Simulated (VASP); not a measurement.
# LaTl3 (Pm-3m) in VASP: a series of runs

LaTl3 is run at these levels: PBEsol; tasks: electric field gradients.

All numbers are computed with VASP 6.6.1; they aren't measurements. Logs are shortened: lines on timing, memory, paths and dates and some standing lists are left out, and cuts for length are marked.

## 1. The cell of the first run

It takes space group Pm-3m (No. 221, cubic). Conventional cell: a = 4.815 Å, b = 4.815 Å, c = 4.815 Å, α = 90.00°, β = 90.00°, γ = 90.00°. La (site symmetry m-3m) has 12 Tl at 3.40 Å within 4.5 Å. Within 4.5 Å of Tl (site symmetry 4/mmm) lie 4 La at 3.40 Å and 8 Tl at 3.40 Å.

## 2. Electric field gradients, PBEsol (volume scaled by 1.01)

Contents of INCAR:

```
PREC = Accurate
ENCUT = 520
EDIFF = 1E-8
ISMEAR = -1
SIGMA = 0.05
LREAL = F
LASPH = T
NELM = 100
ALGO = Normal
ISIF = 2
LWAVE = F
LCHARG = F
GGA = PS
LEFG = T
NBANDS = 33
```

Contents of KPOINTS:

```
Automatic mesh
0
Gamma
  8 8 8
```

Contents of POSCAR:

```
LaTl3
1.0
    4.8149436387      0.0000000000      0.0000000000
    0.0000000000      4.8149436387      0.0000000000
    0.0000000000      0.0000000000      4.8149436387
La Tl
1 3
Direct
    0.0000000000      0.0000000000      0.0000000000
    0.0000000000      0.5000000000      0.5000000000
    0.5000000000      0.0000000000      0.5000000000
    0.5000000000      0.5000000000      0.0000000000
```

Potentials or basis: VASP PAW PBE potentials, release 64 (La, Tl_d).

The run is started by

```console
cat potpaw_PBE.64/La/POTCAR potpaw_PBE.64/Tl_d/POTCAR > POTCAR
mpirun -np 1 vasp_std > vasp.out
```

OUTCAR:

```text
PREC = Accurate
   ENCUT = 520
   EDIFF = 1E-8
   ISMEAR = -1
   LREAL = F
   LASPH = T
   NELM = 100
   ISIF = 2
   GGA = PS

 ion  position               nearest neighbor table
   1  0.000  0.000  0.000-   2 3.40   3 3.40   4 3.40   2 3.40   3 3.40   2 3.40   4 3.40   2 3.40
                             3 3.40   4 3.40   3 3.40   4 3.40
   2  0.000  0.500  0.500-   1 3.40   3 3.40   4 3.40   1 3.40   4 3.40   1 3.40   3 3.40   1 3.40
                             3 3.40   4 3.40   4 3.40   3 3.40
   3  0.500  0.000  0.500-   1 3.40   2 3.40   4 3.40   1 3.40   4 3.40   2 3.40   4 3.40   4 3.40
                             1 3.40   2 3.40   1 3.40   2 3.40
   4  0.500  0.500  0.000-   1 3.40   2 3.40   3 3.40   2 3.40   3 3.40   1 3.40   3 3.40   3 3.40
                             1 3.40   2 3.40   2 3.40   1 3.40

  LATTYP: Found a simple cubic cell.
 ALAT       =     4.8149436387

  Lattice vectors:

 A1 = (   4.8149436387,   0.0000000000,   0.0000000000)
 A2 = (   0.0000000000,   4.8149436387,   0.0000000000)
 A3 = (   0.0000000000,   0.0000000000,   4.8149436387)

Analysis of symmetry for initial positions (statically):
=====================================================================
 Subroutine PRICEL returns:
 Original cell was already a primitive cell.

 Routine SETGRP: Setting up the symmetry group for a
 simple cubic supercell.

 Subroutine GETGRP returns: Found 48 space group operations
 (whereof 48 operations were pure point group operations)
 out of a pool of 48 trial point group operations.

The static configuration has the point symmetry O_h .

Analysis of symmetry for dynamics (positions and initial velocities):
=====================================================================
 Subroutine PRICEL returns:
 Original cell was already a primitive cell.

 Routine SETGRP: Setting up the symmetry group for a
 simple cubic supercell.

 Subroutine GETGRP returns: Found 48 space group operations
 (whereof 48 operations were pure point group operations)
 out of a pool of 48 trial point group operations.

The dynamic configuration has the point symmetry O_h .

 Subroutine INISYM returns: Found 48 space group operations
 (whereof 48 operations are pure point group operations),
 and found     1 'primitive' translations

----------------------------------------------------------------------------------------

                                     Primitive cell

  volume of cell :     111.6281

  direct lattice vectors                    reciprocal lattice vectors
     4.814943639  0.000000000  0.000000000     0.207686751  0.000000000  0.000000000
     0.000000000  4.814943639  0.000000000     0.000000000  0.207686751  0.000000000
     0.000000000  0.000000000  4.814943639     0.000000000  0.000000000  0.207686751

  length of vectors
     4.814943639  4.814943639  4.814943639     0.207686751  0.207686751  0.207686751

  position of ions in fractional coordinates (direct lattice)
     0.000000000  0.000000000  0.000000000
     0.000000000  0.500000000  0.500000000
     0.500000000  0.000000000  0.500000000
     0.500000000  0.500000000  0.000000000

  ion indices of the primitive-cell ions
   primitive index   ion index
                 1           1
                 2           2
                 3           3
                 4           4

----------------------------------------------------------------------------------------
[... 49 lines left out ...]
  0.375000  0.375000  0.125000     24.000000
  0.500000  0.375000  0.125000     24.000000
 [... further k-points ...]
   k-points           NKPTS =     35   k-points in BZ     NKDIM =     35   number of bands    NBANDS=     33
   number of dos      NEDOS =    301   number of ions     NIONS =      4
   total plane-waves  NPLWV =  46656
   dimension x,y,z NGX =    36 NGY =   36 NGZ =   36
   dimension x,y,z NGXF=    72 NGYF=   72 NGZF=   72
   ions per type =               1   3
   NGX,Y,Z   is equivalent  to a cutoff of  12.43, 12.43, 12.43 a.u.
   NGXF,Y,Z  is equivalent  to a cutoff of  24.86, 24.86, 24.86 a.u.
 SYSTEM =  unknown system
   PREC   = accura    normal or accurate (medium, high low for compatibility)
   ISTART =      0    job   : 0-new  1-cont  2-samecut
   ICHARG =      2    charge: 1-file 2-atom 10-const
   ISPIN  =      1    spin polarized calculation?
   LNONCOLLINEAR =      F non collinear calculations
   LSORBIT =      F    spin-orbit coupling
   LASPH  =      T    aspherical Exc in radial PAW
   ENCUT  =  520.0 eV  38.22 Ry    6.18 a.u.   8.95  8.95  8.95*2*pi/ulx,y,z
   NELM   =    100;   NELMIN=  2; NELMDL= -5     # of ELM steps
   EDIFF  = 0.1E-07   stopping-criterion for ELM
   LREAL  =      F    real-space projection
   EDIFFG = 0.1E-06   stopping-criterion for IOM
   NSW    =      0    number of steps for IOM
   IBRION =     -1    ionic relax: 0-MD 1-quasi-New 2-CG
   NFREE  =      0    steps in history (QN), initial steepest desc. (CG)
   ISIF   =      2    stress and relaxation
   ISYM   =      2    0-nonsym 1-usesym 2-fastsym
   POTIM  = 0.5000    time-step for ionic-motion
   TEBEG  =    0.0;   TEEND  =   0.0 temperature during run
   PSTRESS=    0.0 pullay stress
   NELECT =      50.0000    total number of electrons
   NUPDOWN=      -1.0000    fix difference up-down
   EMIN   =  10.00;   EMAX   =-10.00  energy-range for DOS
   EFERMI =   0.00;   METHOD = LEGACY
   ISMEAR =    -1;   SIGMA  =   0.05  broadening in eV -4-tet -1-fermi 0-gaus
   EFERMI_NEDOS =   21; number of points for ismear=-14 and -15
   IALGO  =     38    algorithm
   IMIX   =      4    mixing-type and parameters
     AMIX     =   0.40;   BMIX     =  1.00
     AMIX_MAG =   1.60;   BMIX_MAG =  1.00
  volume/ion in A,a.u.               =      27.91       188.33
  Fermi-wavevector in a.u.,A,eV,Ry     =   1.252584  2.367041 21.347097  1.568967
  Thomas-Fermi vector in A             =   2.386478
   LORBIT       =      0    0 simple, 1 ext, 2 COOP (PROOUT), +10 PAW based schemes
   GGA     = PS    functional components
   LHFCALC =     F    Hartree Fock is set to
   AEXX    =    0.0000 exact exchange contribution
   IVDW    =     0    specifies the selected vdW correction
   LEPSILON=     F    determine dielectric tensor
   LRPA    =     F    only Hartree local field effects (RPA)
 non-spin polarized calculation
  energy-cutoff  :      520.00
  volume of cell :      111.63
 maximum number of plane-waves:      3032
 NGX is ok and might be reduce to    36
   NGX = 17   NGY = 17   NGZ = 17

 number of electron      50.0000028 magnetization

 Free energy of the ion-electron system (eV)
  ---------------------------------------------------
  ext. energy  EPLUGINS =         0.00000000
  ---------------------------------------------------
  free energy    TOTEN  =       -14.86107035 eV

  energy without entropy =      -14.83978503  energy(sigma->0) =      -14.85042769

 E-fermi :   7.6614     XC(G=0): -10.6275

 val. band max:        7.6253164207   @ k =   0.1250   0.1250   0.0000
 cond. band min:       7.6649544417   @ k =   0.3750   0.3750   0.0000
 fundamental gap:      0.0396380210
 Fermi energy:         7.6613795335

 k-point     1 :       0.0000    0.0000    0.0000
  band No.  band energies     occupation
      1     -25.0795      2.00000
      2      -8.8094      2.00000
      3      -8.8094      2.00000
      4      -8.8094      2.00000
      5      -4.0632      2.00000
      6      -4.0632      2.00000
[... 853 lines left out ...]
     32       9.7243      0.00000
     33       9.7252      0.00000

 [... further k-points ...]

------------------------ aborting loop because EDIFF is reached ----------------------------------------

  FORCE on cell =-STRESS in cart. coord.  units (eV):
  Direction    XX          YY          ZZ          XY          YZ          ZX
  --------------------------------------------------------------------------------------
  -------------------------------------------------------------------------------------
  Total       -0.5376225     -0.5376225     -0.5376225      0.0000000      0.0000000     -0.0000000
  in kB       -7.7163938     -7.7163938     -7.7163938      0.0000000      0.0000000     -0.0000000
  external PRESSURE =      -7.7163938 kB  Pullay stress =       0.0000000 kB

 VOLUME and BASIS-vectors are now :
 -----------------------------------------------------------------------------
  energy-cutoff  :      520.00
  volume of cell :      111.63
      direct lattice vectors                 reciprocal lattice vectors
     4.814943639  0.000000000  0.000000000     0.207686751  0.000000000  0.000000000
     0.000000000  4.814943639  0.000000000     0.000000000  0.207686751  0.000000000
     0.000000000  0.000000000  4.814943639     0.000000000  0.000000000  0.207686751

 POSITION                                       TOTAL-FORCE (eV/Angst)
 -----------------------------------------------------------------------------------
      0.00000      0.00000      0.00000         0.000000      0.000000      0.000000
      0.00000      2.40747      2.40747         0.000000      0.000000      0.000000
      2.40747      0.00000      2.40747         0.000000      0.000000      0.000000
      2.40747      2.40747      0.00000         0.000000      0.000000      0.000000
 -----------------------------------------------------------------------------------
    total drift:                                0.000000      0.000000      0.000000

  FREE ENERGIE OF THE ION-ELECTRON SYSTEM (eV)
  ---------------------------------------------------
  free  energy   TOTEN  =       -14.8610703454 eV

  energy  without entropy=      -14.8397850289  energy(sigma->0) =      -14.85042769

 Electric field gradients (V/A^2)
---------------------------------------------------------------------
 ion       V_xx      V_yy      V_zz      V_xy      V_xz      V_yz
---------------------------------------------------------------------
   1      -0.000    -0.000    -0.000    -0.000     0.000    -0.000
   2     260.916  -130.458  -130.458    -0.000     0.000    -0.000
   3    -130.458   260.916  -130.458     0.000     0.000     0.000
   4    -130.458  -130.458   260.916    -0.000     0.000     0.000
---------------------------------------------------------------------

 Electric field gradients after diagonalization (V/A^2)
 (convention: |V_zz| > |V_xx| > |V_yy|)
----------------------------------------------------------------------
 ion       V_xx      V_yy      V_zz     asymmetry (V_yy - V_xx)/ V_zz
----------------------------------------------------------------------
   1      -0.000    -0.000    -0.000      -0.116
   2    -130.458  -130.458   260.916       0.000
   3    -130.458  -130.458   260.916       0.000
   4    -130.458  -130.458   260.916       0.000
----------------------------------------------------------------------

           NMR quadrupolar parameters

 Cq : quadrupolar parameter    Cq=e*Q*V_zz/h
 eta: asymmetry parameters     (V_yy - V_xx)/ V_zz
 Q  : nuclear electric quadrupole moment in mb (millibarn)
----------------------------------------------------------------------
 ion       Cq(MHz)       eta       Q (mb)
----------------------------------------------------------------------
   1      -0.000      -0.116       1.000
   2       0.631       0.000       1.000
   3       0.631       0.000       1.000
   4       0.631       0.000       1.000
----------------------------------------------------------------------
```

It took 2.2 min on 1 thread of AMD EPYC 7R13 (Zen 3), shared host; peak memory 0.26 GiB.

What came out:

- Free energy: -14.8611 eV
- Pressure: -0.8 GPa
- Band gap on the k mesh: zero (band 25 reaches 7.93 eV, above the bottom of band 26 at 6.41 eV)

Electric field gradients, principal values (V/Å²):
```
atom     least    middle  greatest (by size)
1 La     0.000     0.000               0.000
2 Tl  -130.458  -130.458             260.916
3 Tl  -130.458  -130.458             260.916
4 Tl  -130.458  -130.458             260.916
```

Caveat: without QUAD_EFG the Cq values of the log hold for a quadrupole moment of 1 mb, not for the nuclei; the PAW data sets were made with another functional, which shifts forces and pressure a little; spin-orbit coupling is left out, which moves the levels of the heavy elements.

(Part 1 of 2 ends here.)
